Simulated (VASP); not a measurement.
# Ca3GeN: single point with PBEsol

Crystal: Ca3GeN.

```xyz
5
Lattice="4.7573 0.0000 0.0000 0.0000 4.7573 0.0000 0.0000 0.0000 4.7573" Properties=species:S:1:pos:R:3 pbc="T T T"
Ca    0.0000    2.3786    2.3786
Ca    2.3786    0.0000    2.3786
Ca    2.3786    2.3786    0.0000
Ge    0.0000    0.0000    0.0000
N     2.3786    2.3786    2.3786
```

| Quantity | Value |
| --- | --- |
| Program | VASP 6.6.1 |
| Task | single point |
| Functional | PBEsol |
| Potentials or basis | VASP PAW PBE potentials, release 64 (Ca_sv, Ge_d, N) |
| Cutoff | 520 eV |
| k mesh | 8 × 8 × 8 |
| Occupations | gaussian, width 0.1 eV |
| Spin | no spin polarisation |

- Pressure: 0.1 GPa
- Band gap on the k mesh: zero (an odd number of electrons rules out a gap without spin polarisation)

Levels at points of the mesh, in eV from the Fermi level:
| k point | band 23 | band 24 | band 25 | band 26 | band 27 | band 28 |
| --- | --- | --- | --- | --- | --- | --- |
| (0.00, 0.00, 0.00) | 1.13 | 1.13 | 1.13 | 1.16 | 1.16 | 2.16 |
| (0.50, 0.00, 0.00) | -0.73 | 0.03 | 0.03 | 2.28 | 2.72 | 3.26 |
| (0.50, 0.50, 0.00) | -0.75 | -0.75 | -0.12 | 3.14 | 3.50 | 3.50 |
| (0.50, 0.50, 0.50) | -0.66 | -0.66 | -0.66 | 2.83 | 2.83 | 2.83 |

Wall time 53 s on 1 thread of Intel(R) Xeon(R) 6975P-C (Granite Rapids) (shared host), peak memory 0.27 GiB.

Caveat: the PAW data sets were made with another functional, which shifts forces and pressure a little.
